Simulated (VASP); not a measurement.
# SrFe2As2 (I4/mmm) in VASP: a series of runs, part 2 of 2

VASP 6.6.1. The steps go on from the part before.

## Step 3: Single point, PBEsol (16.81 Å³/atom)

This run uses another cell than the first one, of 16.81 Å³/atom.

File INCAR:

```
SYSTEM = SrFe2As2
  PREC = Accurate
  ENCUT = 520
  EDIFF = 1E-7
  ISMEAR = 0
  SIGMA = 0.1
  LREAL = .False.
  LASPH = .True.
  NELM = 60
  ALGO = Fast
  ISIF = 2
  LWAVE = .False.
  LCHARG = .False.
  GGA = PS
  NBANDS = 26
```

File KPOINTS:

```
regular mesh
0
Gamma
  12 12 12
  0 0 0
```

File POSCAR:

```
SrFe2As2
1.0
   -1.9572052804      1.9572052804      5.4839648018
    1.9572052804     -1.9572052804      5.4839648018
    1.9572052804      1.9572052804     -5.4839648018
Sr Fe As
1 2 2
Direct
    0.0000000000      0.0000000000      0.0000000000
    0.2500000000      0.7500000000      0.5000000000
    0.7500000000      0.2500000000      0.5000000000
    0.3559605147      0.3559605147      0.0000000000
    0.6440394853      0.6440394853      0.0000000000
```

Potentials or basis: VASP PAW PBE potentials, release 64 (Sr_sv, Fe, As).

Started as:

```bash
cat potpaw_PBE.64/Sr_sv/POTCAR potpaw_PBE.64/Fe/POTCAR potpaw_PBE.64/As/POTCAR > POTCAR
mpirun -np 1 vasp_std > vasp.out
```

OUTCAR:

```text
SYSTEM = SrFe2As2
   PREC = Accurate
   ENCUT = 520
   EDIFF = 1E-7
   ISMEAR = 0
   LREAL = .False.
   LASPH = .True.
   NELM = 60
   ISIF = 2
   GGA = PS

 ion  position               nearest neighbor table
   1  0.000  0.000  0.000-   5 3.19   5 3.19   5 3.19   4 3.19   5 3.19   4 3.19   4 3.19   4 3.19
                             2 3.37   3 3.37   3 3.37   2 3.37   3 3.37   2 3.37   2 3.37   3 3.37
   2  0.250  0.750  0.500-   4 2.28   5 2.28   4 2.28   5 2.28   3 2.77   3 2.77   3 2.77   3 2.77
                             1 3.37   1 3.37   1 3.37   1 3.37
   3  0.750  0.250  0.500-   4 2.28   5 2.28   4 2.28   5 2.28   2 2.77   2 2.77   2 2.77   2 2.77
                             1 3.37   1 3.37   1 3.37   1 3.37
[... 908 lines left out ...]
  Total        1.6216694      1.6216694      1.4317943      0.0000000      0.0000000      0.0000000
  in kB       30.9204275     30.9204275     27.3000726      0.0000000      0.0000000      0.0000000
  external PRESSURE =      29.7136425 kB  Pullay stress =       0.0000000 kB

 VOLUME and BASIS-vectors are now :
 -----------------------------------------------------------------------------
  energy-cutoff  :      520.00
  volume of cell :       84.03
      direct lattice vectors                 reciprocal lattice vectors
    -1.957205280  1.957205280  5.483964802     0.000000000  0.255466304  0.091174911
     1.957205280 -1.957205280  5.483964802     0.255466304  0.000000000  0.091174911
     1.957205280  1.957205280 -5.483964802     0.255466304  0.255466304  0.000000000

 POSITION                                       TOTAL-FORCE (eV/Angst)
 -----------------------------------------------------------------------------------
      0.00000      0.00000      0.00000        -0.000000     -0.000000      0.000000
      1.95721      0.00000      2.74198        -0.000000     -0.000000     -0.000000
      0.00000      1.95721      2.74198        -0.000000     -0.000000      0.000000
      0.00000      0.00000      3.90415         0.000000      0.000000      0.040829
      0.00000      0.00000      7.06378        -0.000000     -0.000000     -0.040829
 -----------------------------------------------------------------------------------
    total drift:                                0.000000     -0.000000      0.000000

  FREE ENERGIE OF THE ION-ELECTRON SYSTEM (eV)
  ---------------------------------------------------
  free  energy   TOTEN  =       -32.8691198685 eV

  energy  without entropy=      -32.8565906976  energy(sigma->0) =      -32.86285528
```

OSZICAR:

```text
N       E                     dE             d eps       ncg     rms          rms(c)
DAV:   1     0.284853144144E+03    0.28485E+03   -0.15763E+04  8476   0.143E+03
DAV:   2    -0.105789258842E+02   -0.29543E+03   -0.28237E+03  8500   0.337E+02
DAV:   3    -0.348141031094E+02   -0.24235E+02   -0.23373E+02 10870   0.108E+02
[... 19 lines left out ...]
RMM:  23    -0.328691192429E+02   -0.72415E-06   -0.57755E-06 12111   0.803E-03    0.264E-03
RMM:  24    -0.328691195967E+02   -0.35381E-06   -0.33539E-06 10606   0.606E-03    0.216E-03
RMM:  25    -0.328691197532E+02   -0.15644E-06   -0.18549E-06  9976   0.481E-03    0.162E-03
RMM:  26    -0.328691198188E+02   -0.65632E-07   -0.10687E-06  9204   0.391E-03    0.789E-04
RMM:  27    -0.328691198685E+02   -0.49707E-07   -0.60440E-07  8636   0.320E-03
   1 F= -.32869120E+02 E0= -.32862855E+02  d E =-.125292E-01
```

Wall time 12 min (1 thread of Intel Xeon 6975P-C (Granite Rapids), shared host); peak memory 0.62 GiB.

What came out:

```
Free energy            : -32.8691 eV
Pressure               : 3.0 GPa
Largest force          : 0.041 eV/Å
Band gap on the k mesh : zero (bands 18 and 19 overlap by 1.06 eV)
```

Forces on the atoms (eV/Å):
```
Sr   0.000  0.000  0.000
Fe   0.000  0.000  0.000
Fe   0.000  0.000  0.000
As   0.000  0.000  0.041
As   0.000  0.000 -0.041
```

Caveat: the PAW data sets were made with another functional, which shifts forces and pressure a little; the run has no spin polarisation. Spin polarisation is off, so any magnetic state and its effect on volume and gap are missing.

## Step 4: Single point, PBEsol

This run uses another cell than the first one, of 17.33 Å³/atom.

File INCAR:

```
ALGO = Fast
EDIFF = 1E-6
ENCUT = 520
GGA = PS
ISIF = 2
ISMEAR = 0
LASPH = True
LCHARG = False
LREAL = False
LWAVE = False
NBANDS = 26
NELM = 80
PREC = Accurate
SIGMA = 0.1
```

File KPOINTS:

```
k-points
0
Gamma
  12 12 12
```

File POSCAR:

```
SrFe2As2
1.0
   -1.9605987955      1.9605987955      5.6340178549
    1.9605987955     -1.9605987955      5.6340178549
    1.9605987955      1.9605987955     -5.6340178549
Sr Fe As
1 2 2
Direct
    0.0000000000      0.0000000000      0.0000000000
    0.2500000000      0.7500000000      0.5000000000
    0.7500000000      0.2500000000      0.5000000000
    0.3540174031      0.3540174031      0.0000000000
    0.6459825969      0.6459825969      0.0000000000
```

Started as:

```bash
cat potpaw_PBE.64/Sr_sv/POTCAR potpaw_PBE.64/Fe/POTCAR potpaw_PBE.64/As/POTCAR > POTCAR
mpirun -np 1 vasp_std > vasp.out
```

It took 9.8 min on 1 thread of Intel Xeon 6975P-C (Granite Rapids), shared host; peak memory 0.61 GiB.

Results (log left out):

* Free energy: -32.8934 eV
* Pressure: 0.6 GPa
* Largest force: 0.039 eV/Å
* Band gap on the k mesh: zero (bands 18 and 19 overlap by 0.95 eV)

Forces on the atoms (eV/Å):
```
Sr   0.000  0.000  0.000
Fe   0.000  0.000  0.000
Fe   0.000  0.000  0.000
As   0.000  0.000  0.039
As   0.000  0.000 -0.039
```

Stress tensor (GPa, compression positive):
```
0.66 0.00 0.00
0.00 0.66 0.00
0.00 0.00 0.36
```

Levels at points of the mesh, in eV from the Fermi level:
```csv
k point,band 15,band 16,band 17,band 18,band 19,band 20,band 21,band 22
"(0.00, 0.00, 0.00)",-0.68,-0.17,-0.10,-0.10,0.57,0.70,2.66,2.66
"(0.50, 0.00, 0.00)",-1.15,-1.13,-0.75,-0.61,1.09,1.13,1.48,2.29
"(0.50, 0.50, 0.00)",-1.60,-0.74,-0.54,-0.47,-0.35,-0.34,0.83,0.85
"(0.50, 0.50, 0.50)",-0.15,-0.13,0.08,0.08,0.57,0.76,1.69,2.94
```

Caveat: the PAW data sets were made with another functional, which shifts forces and pressure a little; the run has no spin polarisation.

## Step 5: Single point, PBEsol (17.85 Å³/atom)

This run uses another cell than the first one, of 17.85 Å³/atom.

File INCAR:

```
SYSTEM = SrFe2As2
PREC = Accurate
ENCUT = 520
EDIFF = 1E-7
ISMEAR = 0
SIGMA = 0.1
LREAL = .FALSE.
LASPH = .TRUE.
NELM = 80
ALGO = Fast
ISIF = 2
LWAVE = .FALSE.
LCHARG = .TRUE.
GGA = PS
LELF = .TRUE.
LVHAR = .TRUE.
NBANDS = 26
```

File KPOINTS:

```
Automatic mesh
0
G
  12 12 12
  0 0 0
```

File POSCAR:

```
SrFe2As2
1.0
   -1.9674875666      1.9674875666      5.7624731337
    1.9674875666     -1.9674875666      5.7624731337
    1.9674875666      1.9674875666     -5.7624731337
Sr Fe As
1 2 2
Direct
    0.0000000000      0.0000000000      0.0000000000
    0.2500000000      0.7500000000      0.5000000000
    0.7500000000      0.2500000000      0.5000000000
    0.3521482908      0.3521482908      0.0000000000
    0.6478517092      0.6478517092      0.0000000000
```

Started as:

```bash
cat potpaw_PBE.64/Sr_sv/POTCAR potpaw_PBE.64/Fe/POTCAR potpaw_PBE.64/As/POTCAR > POTCAR
mpirun -np 1 vasp_std > vasp.out
```

Run time: 13 min. Hardware: 1 thread of Intel Xeon 6975P-C (Granite Rapids), shared host; peak memory 0.63 GiB.

It converged, with:

```
Free energy            : -32.8808 eV
Pressure               : -1.7 GPa
Largest force          : 0.045 eV/Å
Band gap on the k mesh : zero (bands 18 and 19 overlap by 0.89 eV)
```

Forces in eV/Å, atoms in the order of the input:
```
Sr   0.000  0.000  0.000
Fe   0.000  0.000  0.000
Fe   0.000  0.000  0.000
As   0.000  0.000  0.045
As   0.000  0.000 -0.045
```

Stress tensor (GPa, compression positive):
```
-1.58  0.00  0.00
 0.00 -1.58  0.00
 0.00  0.00 -1.79
```

Levels at points of the mesh, in eV from the Fermi level:
```
           k point  band 14  band 15  band 16  band 17  band 18  band 19  band 20  band 21  band 22  band 23
(0.00, 0.00, 0.00)    -0.70    -0.65    -0.15    -0.07    -0.07     0.57     0.77     2.69     2.69     2.84
(0.50, 0.00, 0.00)    -1.27    -1.12    -1.10    -0.71    -0.59     1.06     1.16     1.46     2.26     3.47
(0.50, 0.50, 0.00)    -1.61    -1.56    -0.71    -0.60    -0.52    -0.33    -0.32     0.83     0.84     3.93
(0.50, 0.50, 0.50)    -1.16    -0.14    -0.14     0.10     0.10     0.57     0.66     1.66     2.86     2.86
```

Caveat: the PAW data sets were made with another functional, which shifts forces and pressure a little; the run has no spin polarisation.

## Step 6: Single point, PBEsol (18.37 Å³/atom)

This run uses another cell than the first one, of 18.37 Å³/atom.

File INCAR:

```
  PREC = Accurate
  ENCUT = 520
  EDIFF = 1E-6
  ISMEAR = 0
  SIGMA = 0.1
  LREAL = False
  LASPH = True
  NELM = 100
  ALGO = Fast
  ISIF = 2
  LWAVE = False
  LCHARG = False
  GGA = PS
  NBANDS = 26
```

File KPOINTS:

```
regular mesh
0
Gamma
  12 12 12
```

File POSCAR:

```
SrFe2As2
1.0
   -1.9742358236      1.9742358236      5.8898399159
    1.9742358236     -1.9742358236      5.8898399159
    1.9742358236      1.9742358236     -5.8898399159
Sr Fe As
1 2 2
Direct
    0.0000000000      0.0000000000      0.0000000000
    0.2500000000      0.7500000000      0.5000000000
    0.7500000000      0.2500000000      0.5000000000
    0.3504108411      0.3504108411      0.0000000000
    0.6495891589      0.6495891589      0.0000000000
```

Potentials or basis: VASP PAW PBE potentials, release 64 (Sr_sv, Fe, As).

Started as:

```bash
cat potpaw_PBE.64/Sr_sv/POTCAR potpaw_PBE.64/Fe/POTCAR potpaw_PBE.64/As/POTCAR > POTCAR
mpirun -np 1 vasp_std > vasp.out
```

It took 32 min on 1 thread of Intel Xeon Platinum 8375C at 2.90GHz (Ice Lake), shared host; peak memory 0.64 GiB.

Results (log left out):

```yaml
Free_energy: -32.8351 eV
Pressure: -3.6 GPa
Largest_force: 0.044 eV/Å
Band_gap_on_the_k_mesh: zero (bands 18 and 19 overlap by 0.80 eV)
```

Forces on the atoms (eV/Å):
```
Sr   0.000  0.000  0.000
Fe   0.000  0.000  0.000
Fe   0.000  0.000  0.000
As   0.000  0.000  0.044
As   0.000  0.000 -0.044
```

Stress tensor (GPa, compression positive):
```
-3.50  0.00  0.00
 0.00 -3.50  0.00
 0.00  0.00 -3.76
```

Levels at points of the mesh, in eV from the Fermi level:
```tsv
k point	band 16	band 17	band 18	band 19	band 20	band 21
(0.00, 0.00, 0.00)	-0.14	-0.03	-0.03	0.57	0.82	2.63
(0.50, 0.00, 0.00)	-1.07	-0.68	-0.58	1.00	1.22	1.44
(0.50, 0.50, 0.00)	-0.71	-0.68	-0.50	-0.31	-0.30	0.83
(0.50, 0.50, 0.50)	-0.13	0.12	0.12	0.57	0.58	1.62
```

Caveat: the cell stands under tension; the PAW data sets were made with another functional, which shifts forces and pressure a little; the run has no spin polarisation. Spin polarisation is off, so any magnetic state and its effect on volume and gap are missing.

## Step 7: The runs side by side

| cell | further INCAR settings | gap on the mesh (eV) | pressure (GPa) | largest force (eV/Å) |
| --- | --- | --- | --- | --- |
| a = 5.977 Å, angles 141.7, 141.7, 55.3°, 5 atoms, atomic positions A | ALGO = Fast; EDIFF = 1e-06; NBANDS = 26 | none | 5.3 | 0.05 |
| a = 6.143 Å, angles 142.8, 142.8, 53.6°, 5 atoms, atomic positions B | ALGO = Fast; EDIFF = 1e-07; NBANDS = 26 | none | 3.0 | 0.04 |
| a = 6.279 Å, angles 143.6, 143.6, 52.4°, 5 atoms, atomic positions C | ALGO = Fast; EDIFF = 1e-06; NBANDS = 26 | none | 0.6 | 0.04 |
| a = 6.399 Å, angles 144.2, 144.2, 51.5°, 5 atoms, atomic positions D | ALGO = Fast; EDIFF = 1e-07; NBANDS = 26 | none | -1.7 | 0.04 |
| a = 6.518 Å, angles 144.7, 144.7, 50.7°, 5 atoms, atomic positions E | ALGO = Fast; EDIFF = 1e-06; NBANDS = 26 | none | -3.6 | 0.04 |

Alike in all rows: task single point; level PBEsol; potentials or basis VASP PAW PBE potentials, release 64 (Sr_sv, Fe, As); no spin polarisation; k mesh 12 × 12 × 12; cutoff (eV) 520; smearing gaussian 0.1 eV.

Caveats: the PAW data sets were made with another functional, which shifts forces and pressure a little; the run has no spin polarisation; the cell stands under pressure (at least some runs); the cell stands under tension (at least some runs).

Total energies depend on the potentials used, so only differences within one code and one set of settings carry meaning.
